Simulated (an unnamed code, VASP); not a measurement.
# SnBi2Te4: VASP beside the unnamed code

One calculation is typed for both programs; each brings its own data sets and cutoff. How far apart do they land?

Method: plane waves, with VASP 6.6.1 beside it; single point at PBEsol, single point at LDA and single point at PBEsol, spin-orbit coupling, in the unnamed code.

### Step 1. Starting point

The cell holds 7 atoms: 4 Te, 2 Bi and 1 Sn. Cell: a = 4.439 Å, b = 4.439 Å, c = 35.222 Å, α = 90.0°, β = 90.0°, γ = 120.0°. It derives from SnBi2Te4. As first built, before any earlier steps moved the atoms (in the runner's words): kind sheets cut from a layered crystal; sheets 1. Vacuum lies along c.

As a file:

```cif
data_structure
_symmetry_space_group_name_H-M 'P 1'
_symmetry_Int_Tables_number 1
_cell_length_a 4.4391
_cell_length_b 4.4391
_cell_length_c 35.2217
_cell_angle_alpha 90.000
_cell_angle_beta 90.000
_cell_angle_gamma 120.000
_cell_volume 601.07
loop_
_atom_site_label
_atom_site_type_symbol
_atom_site_fract_x
_atom_site_fract_y
_atom_site_fract_z
_atom_site_occupancy
Te1 Te 0.66667 0.33333 0.65930 1
Te2 Te 0.33333 0.66667 0.55279 1
Te3 Te 0.00000 0.00000 0.44721 1
Te4 Te 0.66667 0.33333 0.34070 1
Bi5 Bi 0.00000 0.00000 0.61122 1
Bi6 Bi 0.33333 0.66667 0.38878 1
Sn7 Sn 0.66667 0.33333 0.50000 1
```

### Step 2. The unnamed code: single point, PBEsol

The unnamed code runs on its default PAW (the set named soft_2) files.

With cell and atoms fixed, the geometry can't cause a difference; cores, projectors, grids and the points listed under the comparison can.

The input, input.yaml:

```yaml
crystal:
  lattice:
    - [4.439067341, 0.0, 0.0]
    - [-2.219533671, 3.844345087, 0.0]
    - [0.0, 0.0, 35.2217464403]
  atoms:
    - { symbol: Te, position: [0.666666667, 0.333333333, 0.6593013915] }
    - { symbol: Te, position: [0.333333333, 0.666666667, 0.5527903638] }
    - { symbol: Te, position: [0.0, 0.0, 0.4472096362] }
    - { symbol: Te, position: [0.666666667, 0.333333333, 0.3406986085] }
    - { symbol: Bi, position: [0.0, 0.0, 0.6112177282] }
    - { symbol: Bi, position: [0.333333333, 0.666666667, 0.3887822718] }
    - { symbol: Sn, position: [0.666666667, 0.333333333, 0.5] }
hamiltonian:
  xc: pbesol
  pseudopotentials: { kind: paw }
kpoints:
  mp_grid: { grid: [9, 9, 1] }
scf:
  occupations: { method: gaussian, width: 0.05 }
  n_extra_bands: 5
efield:
  axis: 3
  dipole_correction: true
  ramp_width: 0.04
output:
  forces: true
  eigenvalues: true
  write_density: true
  write_potential: true
  elf: true
  volumetric_format: npy
```

The run is started by

```sh
> dft run input.yaml --threads 4 --pin off --max-ram 9216MiB --backend cpu --events-out ev --progress --plain --runs-dir out
```

Numbers of over 12 decimals in the logs are rounded to 6 here.

Output:

```text
scf.n_extra_bands = 5 over 54 filled bands (N_el = 108.0): the run solves 59 bands
Engine: dft, aarch64-unknown-linux-gnu
Pseudopotentials: kind: paw
Pseudopotential: Te, paw, valence charge 16, recommended cutoff 420 eV (normal), Te.paw
Pseudopotential: Bi, paw, valence charge 15, recommended cutoff 420 eV (normal), Bi.paw
Pseudopotential: Sn, paw, valence charge 14, recommended cutoff 420 eV (normal), Sn.paw
Functional definition: PBEsol
  exchange = pbesol_x
  correlation = pbesol_c
Crystal: 7 atoms, lattice volume = 601.070 Å³
Basis set: ecut = 420 eV, 11823 PW (Γ), exchange–correlation on 60×60×480 points (8 copies of the dense FFT grid, shifted against one another)
Bands: 59, of which v1, the nominal top of the filled ones, is band 54 counted from 1 (53 counted from 0)
Symmetry: 6 space group operations
k-points: 12 of 81 (time reversal used)
Non-local potential: Te, projectors of the file, l = 0: 2, l = 1: 2, l = 2: 2, l = 3: 2
Non-local potential: Bi, projectors of the file, l = 0: 2, l = 1: 2, l = 2: 2, l = 3: 2
Non-local potential: Sn, projectors of the file, l = 0: 2, l = 1: 2, l = 2: 2, l = 3: 2
PAW form: soft (Blöchl's): semilocal exchange-correlation on the pseudo side does not see the compensation charge
PAW frozen core: Te, regenerated for the run's functional, and the local potential with it (the file was generated under x = pbe(κ = 0.804, μ = 0.219515), c = pbe(β = 0.066725))
PAW frozen core: Bi, regenerated for the run's functional, and the local potential with it (the file was generated under x = pbe(κ = 0.804, μ = 0.219515), c = pbe(β = 0.066725))
PAW frozen core: Sn, regenerated for the run's functional, and the local potential with it (the file was generated under x = pbe(κ = 0.804, μ = 0.219515), c = pbe(β = 0.066725))
PAW one-centre angular grid: Te, 590 points (default); XC on 64 Gauss nodes
PAW one-centre angular grid: Bi, 590 points (default); XC on 64 Gauss nodes
PAW one-centre angular grid: Sn, 590 points (default); XC on 64 Gauss nodes
Initial density: superposition of atomic densities (neutral atoms: chi_scale 0, normalization atom), corrected by the library's trained network
Initial wavefunctions: pseudopotential atomic-orbital guess
Functional: x = pbesol(κ = 0.804, μ = 0.123457), c = pbesol(β = 0.046)
SCF iter   1: F=—  HF=-58041.299829 eV  |F-HF|=—  |Δ(HF+E_count)|=         —  Δρ=1.67e-3  dr2=9.00e-2  ethr=1.77e-3  p=0.000 e·Å  D=4.57e-14 V/Å  ΔV_dip=-0.00 eV  dr2_dipole=6.63e-8  V_vac-E_F(+/−)=4.73/4.73 eV  ⟨swp⟩=10.0  Hψ=3367  notcnv=0
efield: sawtooth ramp at fractional position 0.9800 (placed from the atoms, in the widest stretch of the axis that holds none; the zero of the levels goes with the place), width 0.0400; the density the first Hamiltonian is built on has a dipole p = 0.000 e·Å; the dipole correction subtracts the counter field D = 4.57e-14 V/Å, which shifts the + side's vacuum level by -0.00 eV against the − side's; the planar-averaged density in the ramp window peaks in size at 8.3e-7 e/Å³
preconditioner: auto → Resta (q_TF=auto, 2.049 Å⁻¹)  ε∞=2.8  [insulator: Δε(μ)=0.647 eV  Ē_g=6.895 eV  σ=0.050 eV  W_gap=1.00  n_scr=100 (ndim 8)  ℏωp=9.3 eV  f_vac=0.586  D(μ)=0.00/eV (n_scr^D=0)  ε∞_Penn≈2.8  vacuum switching on, ρ_ref=3.4e-3 e/Å³]
SCF iter   2: F=—  HF=-58041.304554 eV  |F-HF|=—  |Δ(HF+E_count)|=   4.72e-3  Δρ=1.36e-3  dr2=2.14e-1  ethr=8.33e-5  p=-0.000 e·Å  D=-3.53e-5 V/Å  ΔV_dip=0.00 eV  dr2_dipole=1.90e-6  V_vac-E_F(+/−)=4.97/4.97 eV  ⟨swp⟩=2.8  Hψ=1045  notcnv=0  defer=12
SCF iter   3: F=—  HF=-58041.290613 eV  |F-HF|=—  |Δ(HF+E_count)|=   1.39e-2  Δρ=5.74e-4  dr2=1.21e-2  ethr=8.33e-5  p=0.000 e·Å  D=4.98e-5 V/Å  ΔV_dip=-0.00 eV  dr2_dipole=3.35e-6  V_vac-E_F(+/−)=4.79/4.79 eV  ⟨swp⟩=2.4  Hψ=857  notcnv=0  defer=12
SCF iter   4: F=—  HF=-58041.290355 eV  |F-HF|=—  |Δ(HF+E_count)|=   2.58e-4  Δρ=1.86e-4  dr2=5.05e-4  ethr=1.12e-5  p=-0.001 e·Å  D=-2.27e-4 V/Å  ΔV_dip=0.01 eV  dr2_dipole=6.89e-5  V_vac-E_F(+/−)=4.83/4.82 eV  ⟨swp⟩=1.8  Hψ=782  notcnv=0  defer=12
SCF iter   5: F=—  HF=-58041.290941 eV  |F-HF|=—  |Δ(HF+E_count)|=   5.86e-4  Δρ=1.83e-4  dr2=8.97e-3  ethr=4.67e-7  p=0.006 e·Å  D=1.82e-3 V/Å  ΔV_dip=-0.06 eV  dr2_dipole=4.56e-3  V_vac-E_F(+/−)=4.79/4.86 eV  ⟨swp⟩=2.3  Hψ=1019  notcnv=0  defer=12
SCF iter   6: F=—  HF=-58041.290486 eV  |F-HF|=—  |Δ(HF+E_count)|=   4.55e-4  Δρ=4.49e-5  dr2=1.42e-4  ethr=4.67e-7  p=-0.001 e·Å  D=-2.12e-4 V/Å  ΔV_dip=0.01 eV  dr2_dipole=6.35e-5  V_vac-E_F(+/−)=4.83/4.82 eV  ⟨swp⟩=2.0  Hψ=822  notcnv=0  defer=12
SCF iter   7: F=—  HF=-58041.290477 eV  |F-HF|=—  |Δ(HF+E_count)|=   9.43e-6  Δρ=1.33e-5  dr2=3.91e-6  ethr=1.32e-7  p=-0.000 e·Å  D=-3.23e-5 V/Å  ΔV_dip=0.00 eV  dr2_dipole=1.25e-6  V_vac-E_F(+/−)=4.82/4.82 eV  ⟨swp⟩=1.0  Hψ=696  notcnv=0  defer=12
SCF iter   8: F=—  HF=-58041.290662 eV  |F-HF|=—  |Δ(HF+E_count)|=   1.85e-4  Δρ=6.19e-6  dr2=1.54e-6  ethr=3.62e-9  p=0.000 e·Å  D=1.28e-5 V/Å  ΔV_dip=-0.00 eV  dr2_dipole=2.60e-8  V_vac-E_F(+/−)=4.82/4.82 eV  ⟨swp⟩=2.4  Hψ=1121  notcnv=0  defer=12
SCF iter   9: F=—  HF=-58041.290662 eV  |F-HF|=—  |Δ(HF+E_count)|=   1.74e-8  Δρ=3.07e-6  dr2=2.97e-7  ethr=1.42e-9  p=-0.000 e·Å  D=-5.12e-6 V/Å  ΔV_dip=0.00 eV  dr2_dipole=2.30e-9  V_vac-E_F(+/−)=4.82/4.82 eV  ⟨swp⟩=2.0  Hψ=820  notcnv=0  defer=12
SCF iter  10: F=-58041.290662 eV  HF=-58041.290662 eV  |F-HF|=1.17e-8  |Δ(HF+E_count)|=   2.60e-8  Δρ=1.07e-6  dr2=2.12e-8  ethr=9.26e-11  p=-0.000 e·Å  D=-1.21e-6 V/Å  ΔV_dip=0.00 eV  dr2_dipole=2.33e-10  V_vac-E_F(+/−)=4.82/4.82 eV  ⟨swp⟩=16.4  Hψ=5672  notcnv=0
SCF 1 converged in 10 iterations: F = -58041.290662 eV  dr2 = 2.12e-8
  greatest PAW one-centre occupation: 0.998 electrons in one spin orbital (limit 2), on the Te atom at site 0 (counted from 0), in its partial waves of l = 2
WARN: The output density's exchange-correlation potential varies sharply where the density is thin. Do not read a vacuum level from v_tot or v_xc, or from such a field of the output density. On a cell that repeats whose density bears no net charge and no dipole along the vacuum's axis use v_es (v_loc + v_h of the components); under efield.dipole_correction with no amplitude use v_es + v_field, which holds any externa [...]
SCF converged after 10 iterations
Free energy (F): -58041.290662 eV
Harris-Foulkes:  -58041.290662 eV  (|F-HF|=1.17e-8)
Internal energy: -58041.290662 eV  (E = F + TS)
E sigma→0 (E₀):  -58041.290662 eV
Fermi energy:    0.575822 eV
Dipole field:    D = 0.000011 V/Å  (p = 0.000035 e·Å, saw-weighted, corrected)
Work function:   Φ+ = 4.8215 eV   Φ− = 4.8219 eV
Levels:          The Fermi level and band energies are counted from a zero that moves with the ramp; work functions are not
--- Per-component energies (eV) ---
  E_band       = -2279.144910
  E_kinetic    = 1509.560353
  E_local      = -149423.499121  (includes V_loc(G=0)·N_el)
  E_nonlocal   = -135.924000
  E_hartree    = 74508.366178
  E_xc         = -1173.116466
  E_vxc        = -800.892113  (∫ρ·V_xc dr)
  E_paw        = -43419.259627  (= ΣΔE_a)
  E_vpaw       = -2445.107514  (= ΣTr[D̂ρ^β])
  E_aug_tail   = -0.001660  (compensation charges beyond the density's cutoff)
  E_efield     = 0.000000  (sawtooth field / dipole correction)
  E_vefield    = 0.000000  (∫n·V_field dr)
  E_ewald      = 60090.620075
  E_core_change = 1.963605  (= ΣΔE_core)
  E_smearing   = -0.000000  (= −TS)
  E_closure    = 0.000000  (closes the sum)
  Σ components = -58041.290662   (vs F -58041.290662, Δ=0.00e0)
--- Forces (eV/Å), atoms counted from 1 ---
  atom   1  Te     0.00000000    -0.00000000    -0.19896161
  atom   2  Te     0.00000000     0.00000000     0.04204629
  atom   3  Te     0.00000000    -0.00000000    -0.04202273
  atom   4  Te    -0.00000000     0.00000000     0.19893618
  atom   5  Bi    -0.00000000    -0.00000000     0.00580394
  atom   6  Bi     0.00000000     0.00000000    -0.00575216
  atom   7  Sn    -0.00000000    -0.00000000    -0.00004256
  max |Σ_I F_I| component: 7.36e-6 eV/Å
--- Band table (eV; the first three rows and the last of 12) ---
  k-point 0: bands = [... 50 lower, -0.6726, -0.5075, -0.5075, -0.1634, 0.9052, 1.4663, 1.4663, 1.8085, ... 1 higher]
  k-point 1: bands = [... 50 lower, -0.4628, -0.4232, -0.1800, 0.0811, 1.1869, 1.5986, 1.6373, 1.8310, ... 1 higher]
  k-point 2: bands = [... 50 lower, -0.9977, -0.4903, -0.4378, 0.1301, 1.4107, 1.9020, 1.9767, 2.3473, ... 1 higher]
  k-point 11: bands = [... 50 lower, -1.6641, -0.6732, -0.6732, 0.0054, 1.9925, 1.9925, 2.2969, 3.2292, ... 1 higher]
```

Wall time 14 s (4 threads of Arm Neoverse V2, shared host); peak memory 1.3 GiB.

(Part 1 of 3 ends here.)

[Lines on the potential files, build, host, timing and source positions are cut from VASP's logs without a mark.]

[Logs are printed without paths, hosts, clocks, repeated set-up lines and the standing remarks that a program may print on its own settings, such as how far it seeks lower states.]

[Hosts, paths, dates, database ids (printed as entryN), source tags and the programs' standing remarks are cut or masked in the printed files.]
